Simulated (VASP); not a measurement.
# GaNi (Pm-3m) in VASP: a series of runs

The runs below take GaNi through single point, relaxation of cell and atoms, with r2SCAN.

All numbers are computed with VASP 6.6.1; they aren't measurements. Logs are shortened: lines on timing, memory, paths and dates and some standing lists are left out, and cuts for length are marked.

## 1. The cell of the first run

The structure is cubic, space group Pm-3m (No. 221). The conventional cell has a = 2.878 Å, b = 2.878 Å, c = 2.878 Å, α = 90.00°, β = 90.00°, γ = 90.00°. Ga (site symmetry m-3m) has 8 Ni at 2.49 Å and 6 Ga at 2.88 Å within 3.3 Å. Within 3.3 Å of Ni (site symmetry m-3m) lie 8 Ga at 2.49 Å and 6 Ni at 2.88 Å.

## 2. Single point, r2SCAN

Contents of POSCAR:

```
GaNi
1.0
    2.8778673291      0.0000000000      0.0000000000
    0.0000000000      2.8778673291      0.0000000000
    0.0000000000      0.0000000000      2.8778673291
Ga Ni
1 1
Direct
    0.0000000000      0.0000000000      0.0000000000
    0.5000000000      0.5000000000      0.5000000000
```

Contents of INCAR.step1:

```
  PREC = Accurate
  ENCUT = 520
  ISMEAR = 0
  SIGMA = 0.1
  LREAL = False
  LASPH = True
  NELM = 60
  NBANDS = 18
  GGA = PE
  ALGO = Normal
  EDIFF = 1E-4
  LWAVE = True
  LCHARG = False
```

Contents of INCAR.step2:

```
  PREC = Accurate
  ENCUT = 520
  EDIFF = 1E-7
  ISMEAR = 0
  SIGMA = 0.1
  LREAL = False
  LASPH = True
  NELM = 60
  ALGO = Normal
  ISIF = 2
  LWAVE = False
  LCHARG = False
  METAGGA = R2SCAN
  LMIXTAU = True
  NBANDS = 18
  ISTART = 1
```

Contents of KPOINTS:

```
Automatic mesh
0
Gamma
  14 14 14
```

Potentials or basis: VASP PAW PBE potentials, release 64 (Ga_d, Ni).

On the command line:

```console
$ cat potpaw_PBE.64/Ga_d/POTCAR potpaw_PBE.64/Ni/POTCAR > POTCAR
$ cp INCAR.step1 INCAR
$ mpirun -np 1 vasp_std > vasp.out
$ cp INCAR.step2 INCAR
$ mpirun -np 1 vasp_std > vasp.out
```

OUTCAR:

```text
PREC = Accurate
   ENCUT = 520
   EDIFF = 1E-7
   ISMEAR = 0
   LREAL = False
   LASPH = True
   NELM = 60
   ISIF = 2
   METAGGA = R2SCAN
   ISTART = 1

 ion  position               nearest neighbor table
   1  0.000  0.000  0.000-   2 2.49   2 2.49   2 2.49   2 2.49   2 2.49   2 2.49   2 2.49   2 2.49

   2  0.500  0.500  0.500-   1 2.49   1 2.49   1 2.49   1 2.49   1 2.49   1 2.49   1 2.49   1 2.49

  LATTYP: Found a simple cubic cell.
 ALAT       =     2.8778673291

  Lattice vectors:

 A1 = (   2.8778673291,   0.0000000000,   0.0000000000)
 A2 = (   0.0000000000,   2.8778673291,   0.0000000000)
 A3 = (   0.0000000000,   0.0000000000,   2.8778673291)

Analysis of symmetry for initial positions (statically):
=====================================================================
 Subroutine PRICEL returns:
 Original cell was already a primitive cell.

 Routine SETGRP: Setting up the symmetry group for a
 simple cubic supercell.

 Subroutine GETGRP returns: Found 48 space group operations
 (whereof 48 operations were pure point group operations)
 out of a pool of 48 trial point group operations.

The static configuration has the point symmetry O_h .

Analysis of symmetry for dynamics (positions and initial velocities):
=====================================================================
 Subroutine PRICEL returns:
 Original cell was already a primitive cell.

 Routine SETGRP: Setting up the symmetry group for a
 simple cubic supercell.

 Subroutine GETGRP returns: Found 48 space group operations
 (whereof 48 operations were pure point group operations)
 out of a pool of 48 trial point group operations.

The dynamic configuration has the point symmetry O_h .

 Subroutine INISYM returns: Found 48 space group operations
 (whereof 48 operations are pure point group operations),
 and found     1 'primitive' translations

----------------------------------------------------------------------------------------

                                     Primitive cell

  volume of cell :      23.8348

  direct lattice vectors                    reciprocal lattice vectors
     2.877867329  0.000000000  0.000000000     0.347479535  0.000000000  0.000000000
     0.000000000  2.877867329  0.000000000     0.000000000  0.347479535  0.000000000
     0.000000000  0.000000000  2.877867329     0.000000000  0.000000000  0.347479535

  length of vectors
     2.877867329  2.877867329  2.877867329     0.347479535  0.347479535  0.347479535

  position of ions in fractional coordinates (direct lattice)
     0.000000000  0.000000000  0.000000000
     0.500000000  0.500000000  0.500000000

  ion indices of the primitive-cell ions
   primitive index   ion index
                 1           1
                 2           2

----------------------------------------------------------------------------------------

 KPOINTS: Automatic mesh

Automatic generation of k-mesh.
 Grid dimensions read from file:
 generate k-points for:   14   14   14

 Generating k-lattice:

  Cartesian coordinates                     Fractional coordinates (reciprocal lattice)
     0.024819967  0.000000000  0.000000000     0.071428571  0.000000000  0.000000000
     0.000000000  0.024819967  0.000000000     0.000000000  0.071428571  0.000000000
     0.000000000  0.000000000  0.024819967     0.000000000  0.000000000  0.071428571

  Length of vectors
     0.024819967  0.024819967  0.024819967

  Shift w.r.t. Gamma in fractional coordinates (k-lattice)
     0.000000000  0.000000000  0.000000000

 Subroutine IBZKPT returns following result:
 ===========================================

 Found    120 irreducible k-points:

 Following reciprocal coordinates:
            Coordinates               Weight
  0.000000  0.000000  0.000000      1.000000
  0.071429  0.000000  0.000000      6.000000
  0.142857  0.000000  0.000000      6.000000
  0.214286  0.000000  0.000000      6.000000
  0.285714  0.000000  0.000000      6.000000
  0.357143  0.000000  0.000000      6.000000
[... 16 lines left out ...]
  0.285714  0.214286  0.000000     24.000000
  0.357143  0.214286  0.000000     24.000000
 [... further k-points ...]
   k-points           NKPTS =    120   k-points in BZ     NKDIM =    120   number of bands    NBANDS=     18
   number of dos      NEDOS =    301   number of ions     NIONS =      2
   total plane-waves  NPLWV =  13824
   dimension x,y,z NGX =    24 NGY =   24 NGZ =   24
   dimension x,y,z NGXF=    48 NGYF=   48 NGZF=   48
   ions per type =               1   1
   NGX,Y,Z   is equivalent  to a cutoff of  13.86, 13.86, 13.86 a.u.
   NGXF,Y,Z  is equivalent  to a cutoff of  27.73, 27.73, 27.73 a.u.
 SYSTEM =  unknown system
   PREC   = accura    normal or accurate (medium, high low for compatibility)
   ISTART =      1    job   : 0-new  1-cont  2-samecut
   ICHARG =      0    charge: 1-file 2-atom 10-const
   ISPIN  =      1    spin polarized calculation?
   LNONCOLLINEAR =      F non collinear calculations
   LSORBIT =      F    spin-orbit coupling
   LASPH  =      T    aspherical Exc in radial PAW
   ENCUT  =  520.0 eV  38.22 Ry    6.18 a.u.   5.35  5.35  5.35*2*pi/ulx,y,z
   NELM   =     60;   NELMIN=  2; NELMDL=  0     # of ELM steps
   EDIFF  = 0.1E-06   stopping-criterion for ELM
   LREAL  =      F    real-space projection
   EDIFFG = 0.1E-05   stopping-criterion for IOM
   NSW    =      0    number of steps for IOM
   IBRION =     -1    ionic relax: 0-MD 1-quasi-New 2-CG
   NFREE  =      0    steps in history (QN), initial steepest desc. (CG)
   ISIF   =      2    stress and relaxation
   ISYM   =      2    0-nonsym 1-usesym 2-fastsym
   POTIM  = 0.5000    time-step for ionic-motion
   TEBEG  =    0.0;   TEEND  =   0.0 temperature during run
   PSTRESS=    0.0 pullay stress
   NELECT =      23.0000    total number of electrons
   NUPDOWN=      -1.0000    fix difference up-down
   EMIN   =  10.00;   EMAX   =-10.00  energy-range for DOS
   EFERMI =   0.00;   METHOD = LEGACY
   ISMEAR =     0;   SIGMA  =   0.10  broadening in eV -4-tet -1-fermi 0-gaus
   EFERMI_NEDOS =   21; number of points for ismear=-14 and -15
   IALGO  =     38    algorithm
   IMIX   =      4    mixing-type and parameters
     AMIX     =   0.40;   BMIX     =  1.00
     AMIX_MAG =   1.60;   BMIX_MAG =  1.00
  volume/ion in A,a.u.               =      11.92        80.42
  Fermi-wavevector in a.u.,A,eV,Ry     =   1.617757  3.057118 35.608329  2.617138
  Thomas-Fermi vector in A             =   2.712130
   LORBIT       =      0    0 simple, 1 ext, 2 COOP (PROOUT), +10 PAW based schemes
   METAGGA = R2SCAN    functional components
   LHFCALC =     F    Hartree Fock is set to
   AEXX    =    0.0000 exact exchange contribution
   IVDW    =     0    specifies the selected vdW correction
   LEPSILON=     F    determine dielectric tensor
   LRPA    =     F    only Hartree local field effects (RPA)
 non-spin polarized calculation
 Gauss-broadening in eV      SIGMA  =   0.10
  energy-cutoff  :      520.00
  volume of cell :       23.83
 maximum number of plane-waves:       660
 NGX is ok and might be reduce to    24
   NGX = 11   NGY = 11   NGZ = 11

 number of electron      23.0000032 magnetization

 Free energy of the ion-electron system (eV)
  ---------------------------------------------------
  ext. energy  EPLUGINS =         0.00000000
  ---------------------------------------------------
  free energy    TOTEN  =       -24.14254583 eV

  energy without entropy =      -24.13858837  energy(sigma->0) =      -24.14056710

 E-fermi :   9.4477     XC(G=0): -14.4862

 val. band max:        9.3644658981   @ k =   0.4286   0.4286   0.2143
 cond. band min:       9.4551035023   @ k =   0.4286   0.3571   0.2143
 fundamental gap:      0.0906376042
 Fermi energy:         9.4477143503

 k-point     1 :       0.0000    0.0000    0.0000
  band No.  band energies     occupation
      1      -6.4061      2.00000
      2      -6.4061      2.00000
      3      -6.0436      2.00000
      4      -6.0436      2.00000
      5      -6.0436      2.00000
      6      -3.4017      2.00000
[... 10 lines left out ...]
     17      22.1787      0.00000
     18      33.3641      0.00000

 k-point     2 :       0.0714    0.0000    0.0000
  band No.  band energies     occupation
      1      -6.4033      2.00000
      2      -6.3923      2.00000
      3      -6.0489      2.00000
      4      -6.0489      2.00000
      5      -6.0425      2.00000
      6      -3.3011      2.00000
[... 10 lines left out ...]
     17      22.7142      0.00000
     18      32.3741      0.00000

 k-point     3 :       0.1429    0.0000    0.0000
  band No.  band energies     occupation
      1      -6.3955      2.00000
      2      -6.3544      2.00000
      3      -6.0636      2.00000
      4      -6.0636      2.00000
      5      -6.0394      2.00000
      6      -2.9987      2.00000
[... 10 lines left out ...]
     17      24.6616      0.00000
     18      30.7368      0.00000

 k-point     4 :       0.2143    0.0000    0.0000
  band No.  band energies     occupation
      1      -6.3843      2.00000
      2      -6.3017      2.00000
      3      -6.0847      2.00000
      4      -6.0847      2.00000
      5      -6.0349      2.00000
      6      -2.4943      2.00000
[... 375 lines left out ...]
      4      -6.0879      2.00000
      5      -6.0745      2.00000
      6      -1.6090      2.00000
[... 10 lines left out ...]
     17      27.0209      0.00000
     18      28.6772      0.00000

 k-point    23 :       0.2857    0.2143    0.0000
  band No.  band energies     occupation
      1      -6.3165      2.00000
      2      -6.1879      2.00000
      3      -6.1649      2.00000
      4      -6.1089      2.00000
      5      -6.0777      2.00000
      6      -0.9312      2.00000
[... 10 lines left out ...]
     17      27.2889      0.00000
     18      27.7831      0.00000

 k-point    24 :       0.3571    0.2143    0.0000
  band No.  band energies     occupation
      1      -6.3051      2.00000
      2      -6.2196      2.00000
      3      -6.1314      2.00000
      4      -6.1127      2.00000
      5      -6.0768      2.00000
      6      -0.0837      2.00000
[... 10 lines left out ...]
     17      25.5889      0.00000
     18      26.6527      0.00000

 [... further k-points ...]
[... 5 lines left out ...]
  --------------------------------------------------------------------------------------
  -------------------------------------------------------------------------------------
  Total        0.0390684      0.0390684      0.0390684      0.0000000     -0.0000000      0.0000000
  in kB        2.6261765      2.6261765      2.6261765      0.0000000     -0.0000000      0.0000000
  external PRESSURE =       2.6261765 kB  Pullay stress =       0.0000000 kB

 VOLUME and BASIS-vectors are now :
 -----------------------------------------------------------------------------
  energy-cutoff  :      520.00
  volume of cell :       23.83
      direct lattice vectors                 reciprocal lattice vectors
     2.877867329  0.000000000  0.000000000     0.347479535  0.000000000  0.000000000
     0.000000000  2.877867329  0.000000000     0.000000000  0.347479535  0.000000000
     0.000000000  0.000000000  2.877867329     0.000000000  0.000000000  0.347479535

 POSITION                                       TOTAL-FORCE (eV/Angst)
 -----------------------------------------------------------------------------------
      0.00000      0.00000      0.00000         0.000000      0.000000      0.000000
      1.43893      1.43893      1.43893         0.000000      0.000000      0.000000
 -----------------------------------------------------------------------------------
    total drift:                                0.000000      0.000000     -0.000000

  FREE ENERGIE OF THE ION-ELECTRON SYSTEM (eV)
  ---------------------------------------------------
  free  energy   TOTEN  =       -24.1425458341 eV

  energy  without entropy=      -24.1385883676  energy(sigma->0) =      -24.14056710
```

It took 1.8 min on 1 thread of Intel Xeon Platinum 8259CL at 2.50GHz (Skylake/Cascade Lake), shared host; peak memory 0.19 GiB.

What came out:

```
Free energy : -24.1425 eV
Pressure    : 0.3 GPa
```

Levels at points of the mesh, in eV from the Fermi level:
```csv
k point,band 9,band 10,band 11,band 12,band 13,band 14,band 15,band 16
"(0.00, 0.00, 0.00)",-1.47,-1.47,-1.47,5.27,5.27,5.27,10.87,10.87
"(0.50, 0.00, 0.00)",-2.35,-2.35,-1.47,-0.67,10.83,10.83,11.99,12.77
"(0.50, 0.50, 0.00)",-3.00,-1.90,-1.90,-1.02,1.63,2.51,12.25,15.76
"(0.50, 0.50, 0.50)",-0.99,-0.99,0.96,3.60,3.60,3.60,4.23,4.23
```

Caveat: the PAW data sets were made with another functional, which shifts forces and pressure a little.

[end of part 1 of 2]
